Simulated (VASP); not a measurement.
# A VASP study of MnGa4 (PBEsol + D3(BJ)): structure first, properties next, part 2 of 2

What structure does MnGa4 take at this level, and what are its properties? The start is a computed cell from the Materials Project.

VASP 6.6.1, plane waves and PAW; the level of theory is named at each step.

Still holding for the runs below: The magnetic order is the lowest of the few collinear ones that converged above; longer or canted patterns were not tried. The cell is doubled for it, so bands and modes from the zone boundary of the chemical cell fold onto Γ and the labels are those of the larger cell.

So far, largest spin moment in the PAW sphere (μB): step 2 (magnetic order: ferromagnetic) 0.564; step 3 (magnetic order: antiferromagnetic, q = (0, 0, 1/2)) 0.235; step 4 (magnetic order: antiferromagnetic, q = (1/2, 1/2, 1/2)) 1.11; step 7 (full relaxation (PBEsol + D3(BJ))) 1.02. The relaxed cell has a = 5.456 Å (conventional setting).

## 11. Density of states (PBEsol + D3(BJ))

Here the states are counted by energy and projected on the atoms. The mesh is finer than in the run before.

Input file INCAR:

```
SYSTEM = MnGa4
PREC = Accurate
ENCUT = 400
EDIFF = 1E-06
NELM = 100
ISMEAR = -5
SIGMA = 0.2
LREAL = .FALSE.
ALGO = Normal
GGA = PS
IVDW = 12
NBANDS = 99
ISPIN = 2
MAGMOM = 1.02 -1.02 0 0 0 0 0 0 0 0
LASPH = .TRUE.
LMAXMIX = 4
LORBIT = 11
LWAVE = .FALSE.
LCHARG = .FALSE.
KPAR = 8
NEDOS = 2001
```

Input file POSCAR:

```
MnGa4
1.0
    0.0000000000      0.0000000000      5.4555753421
    0.0000000000      5.4555753421      0.0000000000
   -5.4555753421      0.0000000000      0.0000000000
Mn Ga
2 8
Direct
    0.0000000000      0.0000000000      0.0000000000
    0.5000000000      0.5000000000      0.5000000000
    0.7500000000      0.2500000000      0.7500000000
    0.2500000000      0.7500000000      0.2500000000
    0.2500000000      0.7500000000      0.7500000000
    0.7500000000      0.2500000000      0.2500000000
    0.2500000000      0.2500000000      0.2500000000
    0.7500000000      0.7500000000      0.7500000000
    0.2500000000      0.2500000000      0.7500000000
    0.7500000000      0.7500000000      0.2500000000
```

Input file KPOINTS:

```
Automatic mesh
0
Gamma
7 7 7
0 0 0
```

PAW data sets: Mn_pv and Ga_d (PBE family, release 64).

Started as:

```bash
> mpirun -np 8 vasp_std
```

Elapsed: 1.9 min, on 8 MPI ranks of AMD EPYC 7R43, shared host; peak memory 3.7 GiB; 15 min of CPU time.

With tetrahedra the forces and stress of a metal are not exact derivatives of the energy.

Numbers from this step:

```
SCF cycles             : 15
irreducible k-points   : 20
free energy (TOTEN)    : -51.3561 eV
Fermi energy           : 6.627 eV
pressure               : -0.02745 GPa
DOS at the Fermi level : 3.350 states/eV/cell
```

Spin moment in the PAW sphere by atom:

```
atom  spin moment in the PAW sphere (μB)
 Mn1                               0.989
 Mn2                              -0.989
 Ga3                               0.000
 Ga4                               0.000
 Ga5                               0.000
 Ga6                               0.000
 Ga7                               0.000
 Ga8                               0.000
 Ga9                               0.000
Ga10                               0.000
```

The density of states has structure finer than the step of the table below, so its rows give means over 0.5 eV, whole bins alone (the curve runs from -12.0 to 2.99 eV). Peaks (eV: height): total -2.31: 18.3, -2.03: 20.5, -1.40: 9.42, 0.62: 10.4; Mn d -2.31: 10.0, -1.96: 8.66, -1.40: 5.41, 0.62: 5.58; Ga p -2.31: 3.81, -2.03: 5.41, 0.55: 1.68, 2.57: 1.94; Ga s -7.81: 1.50, -7.19: 1.55, -6.21: 1.49, 2.57: 1.45; Ga d -1.96: 0.642, -1.40: 0.458, 0.69: 0.427, 2.57: 0.515.

States under -12.0 eV and over 3.0 eV are left out; both spin channels agree and are summed. The density of states by energy, zero at the Fermi level; means over each step; values in states/eV/cell:

| energy (eV) | total | Mn d | Ga p | Ga s | Ga d | Mn p |
| --- | --- | --- | --- | --- | --- | --- |
| -11.5 | 0.0838 | 0 | 5.0e-4 | 0.0417 | 0 | 5.9e-5 |
| -11.0 | 0.666 | 0 | 0.0103 | 0.327 | 0.00290 | 0.00223 |
| -10.5 | 1.19 | 6.2e-4 | 0.0353 | 0.573 | 0.00630 | 0.00722 |
| -10.0 | 1.16 | 0.00199 | 0.0482 | 0.546 | 0.00703 | 0.00936 |
| -9.5 | 1.59 | 0.00545 | 0.0886 | 0.734 | 0.0146 | 0.0166 |
| -9.0 | 1.94 | 0.0121 | 0.131 | 0.875 | 0.0244 | 0.0170 |
| -8.5 | 1.56 | 0.0103 | 0.117 | 0.704 | 0.0220 | 0.0275 |
| -8.0 | 2.42 | 0.0288 | 0.197 | 1.09 | 0.0357 | 0.0654 |
| -7.5 | 2.45 | 0.0397 | 0.195 | 1.14 | 0.0511 | 0.0712 |
| -7.0 | 3.06 | 0.0836 | 0.233 | 1.46 | 0.0781 | 0.0933 |
| -6.5 | 2.90 | 0.149 | 0.254 | 1.35 | 0.0690 | 0.0801 |
| -6.0 | 3.01 | 0.242 | 0.274 | 1.39 | 0.0759 | 0.0735 |
| -5.5 | 2.72 | 0.291 | 0.311 | 1.14 | 0.0664 | 0.0563 |
| -5.0 | 2.40 | 0.290 | 0.356 | 0.878 | 0.0552 | 0.0581 |
| -4.5 | 3.61 | 0.544 | 0.720 | 0.935 | 0.0793 | 0.0710 |
| -4.0 | 2.76 | 0.568 | 0.596 | 0.528 | 0.0678 | 0.0393 |
| -3.5 | 3.31 | 0.796 | 0.816 | 0.402 | 0.0766 | 0.0699 |
| -3.0 | 4.91 | 1.63 | 1.16 | 0.395 | 0.129 | 0.0980 |
| -2.5 | 10.2 | 5.05 | 2.25 | 0.219 | 0.231 | 0.217 |
| -2.0 | 14.4 | 6.92 | 3.15 | 0.211 | 0.412 | 0.505 |
| -1.5 | 5.39 | 3.07 | 0.710 | 0.0852 | 0.254 | 0.0668 |
| -1.0 | 0.422 | 0.147 | 0.122 | 0.00211 | 0.00923 | 0.00156 |
| -0.5 | 2.08 | 0.885 | 0.520 | 0.0139 | 0.0404 | 0.0109 |
| 0.0 | 3.53 | 1.45 | 0.869 | 0.0495 | 0.102 | 0.0305 |
| 0.5 | 8.64 | 4.50 | 1.49 | 0.204 | 0.312 | 0.0523 |
| 1.0 | 6.21 | 2.56 | 1.27 | 0.352 | 0.273 | 0.109 |
| 1.5 | 4.29 | 1.40 | 1.02 | 0.374 | 0.199 | 0.0896 |
| 2.0 | 3.70 | 1.21 | 0.804 | 0.534 | 0.180 | 0.0684 |
| 2.5 | 5.06 | 0.991 | 1.23 | 0.897 | 0.316 | 0.0933 |

The finer mesh and the other smearing move the Fermi level by +0.06 eV from the 5×5×5 run, one measure of the sampling error in the zero of the bands above. Of the states within 0.3 eV of the Fermi level, the largest shares in the PAW spheres are Mn d 42 % and Ga p 24 %. The rest lies in smaller channels or between the spheres.

## 12. Zone-centre phonons (PBEsol + D3(BJ))

Zone-centre modes test whether the atoms sit at a minimum within this cell. IBRION = 6 takes the force constants from differences of forces between displaced cells, so the forces must be tight.

Input file INCAR:

```
SYSTEM = MnGa4
PREC = Accurate
ENCUT = 400
EDIFF = 1E-08
NELM = 100
ISMEAR = 1
SIGMA = 0.2
LREAL = .FALSE.
ALGO = Normal
GGA = PS
IVDW = 12
NBANDS = 85
ISPIN = 2
MAGMOM = 1.02 -1.02 0 0 0 0 0 0 0 0
LASPH = .TRUE.
LMAXMIX = 4
LORBIT = 11
LWAVE = .FALSE.
LCHARG = .FALSE.
KPAR = 8
IBRION = 6
NFREE = 2
POTIM = 0.015
ISIF = 2
NSW = 1
```

POSCAR is that of step 11.

Input file KPOINTS:

```
Automatic mesh
0
Gamma
6 6 6
0 0 0
```

Started as:

```bash
> mpirun -np 8 vasp_std
```

Elapsed: 12 min, on 8 MPI ranks; peak memory 12 GiB.

The last energy, forces, stress and levels in OUTCAR belong to the last displaced cell, not to the cell of POSCAR.

Numbers from this step:

* bands: 85
* pressure of the cell: -0.06497 GPa
* largest force of the cell: 0 eV/Å

Modes at Γ, with each element's share of the kinetic energy:

```
mode  frequency (cm⁻¹)  Mn %  Ga %
   1              -0.8    17    83
   2              -0.8    17    83
   3              -0.8    17    83
   4              45.1     0   100
   5              45.1     0   100
   6              45.1     0   100
   7              48.5     0   100
   8              48.5     0   100
   9             127.3     0   100
  10             127.3     0   100
  11             127.3     0   100
  12             164.7     0   100
  13             164.7     0   100
  14             164.7     0   100
  15             185.6    25    75
  16             185.6    25    75
  17             185.6    25    75
  18             185.9     0   100
  19             185.9     0   100
  20             218.3     0   100
  21             246.6     0   100
  22             246.6     0   100
  23             246.6     0   100
  24             304.1     0   100
  25             311.4   100     0
  26             311.4   100     0
  27             311.4   100     0
  28             369.7    58    42
  29             369.7    58    42
  30             369.7    58    42
```

Displacements in mode 6 (45.1 cm⁻¹), the largest set to 1:
```
Mn1  0.00  0.00  0.00
Mn2  0.00  0.00  0.00
Ga3 -0.15  0.40  0.24
Ga4  0.15 -0.40 -0.24
Ga5  0.15  0.76  0.60
Ga6 -0.15 -0.76 -0.60
Ga7 -1.00 -0.40 -0.60
Ga8  1.00  0.40  0.60
Ga9 -1.00  0.76  0.24
Ga10 1.00 -0.76 -0.24
```

Displacements in mode 27 (311.4 cm⁻¹), the largest set to 1:
```
Mn1  1.00  0.09  0.48
Mn2 -1.00 -0.09 -0.48
Ga3  0.00  0.00  0.00
Ga4  0.00  0.00  0.00
Ga5  0.00  0.00  0.00
Ga6  0.00  0.00  0.00
Ga7  0.00  0.00  0.00
Ga8  0.00  0.00  0.00
Ga9  0.00  0.00  0.00
Ga10 0.00  0.00  0.00
```

The three acoustic modes lie within 0.8 cm⁻¹ of zero, and all others are real.

## 13. Field gradients at the nuclei (PBEsol + D3(BJ))

Field gradients probe how far the charge around each nucleus departs from cubic symmetry; LASPH keeps the non-spherical terms inside the spheres.

INCAR, as its differences from that of step 12:

```diff
@@ -3,3 +3,3 @@
 ENCUT = 400
-EDIFF = 1E-08
+EDIFF = 1E-07
 NELM = 100
@@ -20,6 +20,2 @@
 KPAR = 8
-IBRION = 6
-NFREE = 2
-POTIM = 0.015
-ISIF = 2
-NSW = 1
+LEFG = .TRUE.
```

POSCAR is that of step 12.

Input file KPOINTS:

```
Automatic mesh
0
Gamma
5 5 5
0 0 0
```

Started as:

```bash
> mpirun -np 8 vasp_std
```

The job ended after 64 s (8 MPI ranks; peak memory 2.6 GiB; 8.3 min of CPU time).

Numbers from this step:

| Quantity | Value |
| --- | --- |
| SCF cycles | 16 |
| irreducible k-points | 10 |
| free energy (TOTEN) | -51.4092 eV |
| Fermi energy | 6.572 eV |
| pressure | -0.09127 GPa |

Spin moment in the PAW sphere by atom:

```
atom  spin moment in the PAW sphere (μB)
 Mn1                                1.02
 Mn2                               -1.02
 Ga3                                0.00
 Ga4                                0.00
 Ga5                                0.00
 Ga6                                0.00
 Ga7                                0.00
 Ga8                                0.00
 Ga9                                0.00
Ga10                                0.00
```

Electric field gradients, by row:

```
atom  Vxx (V/Å²)  Vyy (V/Å²)  Vzz (V/Å²)  asymmetry
 Mn1           0           0           0          -
 Mn2           0           0           0          -
 Ga3       79.49       79.49        -159          0
 Ga4       79.49       79.49        -159          0
 Ga5       79.49       79.49        -159          0
 Ga6       79.49       79.49        -159          0
 Ga7       79.49       79.49        -159          0
 Ga8       79.49       79.49        -159          0
 Ga9       79.49       79.49        -159          0
Ga10       79.49       79.49        -159          0
```

The largest gradient, -158.98 V/Å², sits on Ga3 and like sites; times the quadrupole moment of a nucleus that has one, it gives the coupling that NMR and NQR see.

## 14. Results

```
relaxed volume                            : 16.24 Å³/atom
relaxed conventional cell a, b, c         : 5.456, 5.456, 5.456 Å
space group after relaxing, within 0.02 Å : Im-3m (No. 229)
moment of the cell (7×7×7 mesh)           : 0 μB
largest site moment (7×7×7 mesh)          : 0.989 μB on Mn1
band gap                                  : none, a metal
DOS at the Fermi level, cell of 10 atoms  : 3.35 states/eV/cell
highest zone-centre mode                  : 370 cm⁻¹
largest field gradient Vzz                : -158.98 V/Å² on Ga3
```

What this shows: With PBEsol + D3(BJ), MnGa4 relaxes to 16.24 Å³/atom in space group Im-3m, comes out as a metal and keeps moments of up to 0.989 μB (7×7×7 mesh). Bands along the symmetry lines (PBEsol + D3(BJ)): Of the bands kept, 3 cross the Fermi level on this path. Zone-centre phonons (PBEsol + D3(BJ)): The highest mode in this list at Γ, 369.7 cm⁻¹, has its largest share on Mn (58 % of the kinetic energy). Spin-orbit coupling is left out; it would split some degenerate bands. The k-sampling is coarse for a metal, so the Fermi level, moments, pressures and the shape of the cell carry errors. Only a few collinear orders were tried, on the cell as listed. Modes at Γ alone can't show that the crystal is stable at other wave vectors. No search among competing phases was made, and a listed structure need not be the one stable at ambient conditions. All values are for a static lattice at zero temperature.

Comparison with the measured values:

```
                                            quantity  measured  PBEsol with D3(BJ)
moment of Mn (spin part, within the PAW sphere) (μB)       0.8      0.99 (+23.6 %)
```

Measured values from arxiv:1802.03256 (2018).

Verdict: The moment of Mn is off by +23.6 %.

[Lines on the potential files, build, host, timing and source positions are cut from VASP's logs without a mark.]

[Logs are printed without paths, hosts, clocks, repeated set-up lines and the standing remarks that a program may print on its own settings, such as how far it seeks lower states.]

[Hosts, paths, dates, database ids (printed as entryN), source tags and the programs' standing remarks are cut or masked in the printed files.]

[A measured line is paired with the nearest computed mode of its activity, which favours agreement.]

[In band tables of VASP the shares of atoms and orbitals are scaled to a sum of 1 inside the atoms' spheres.]
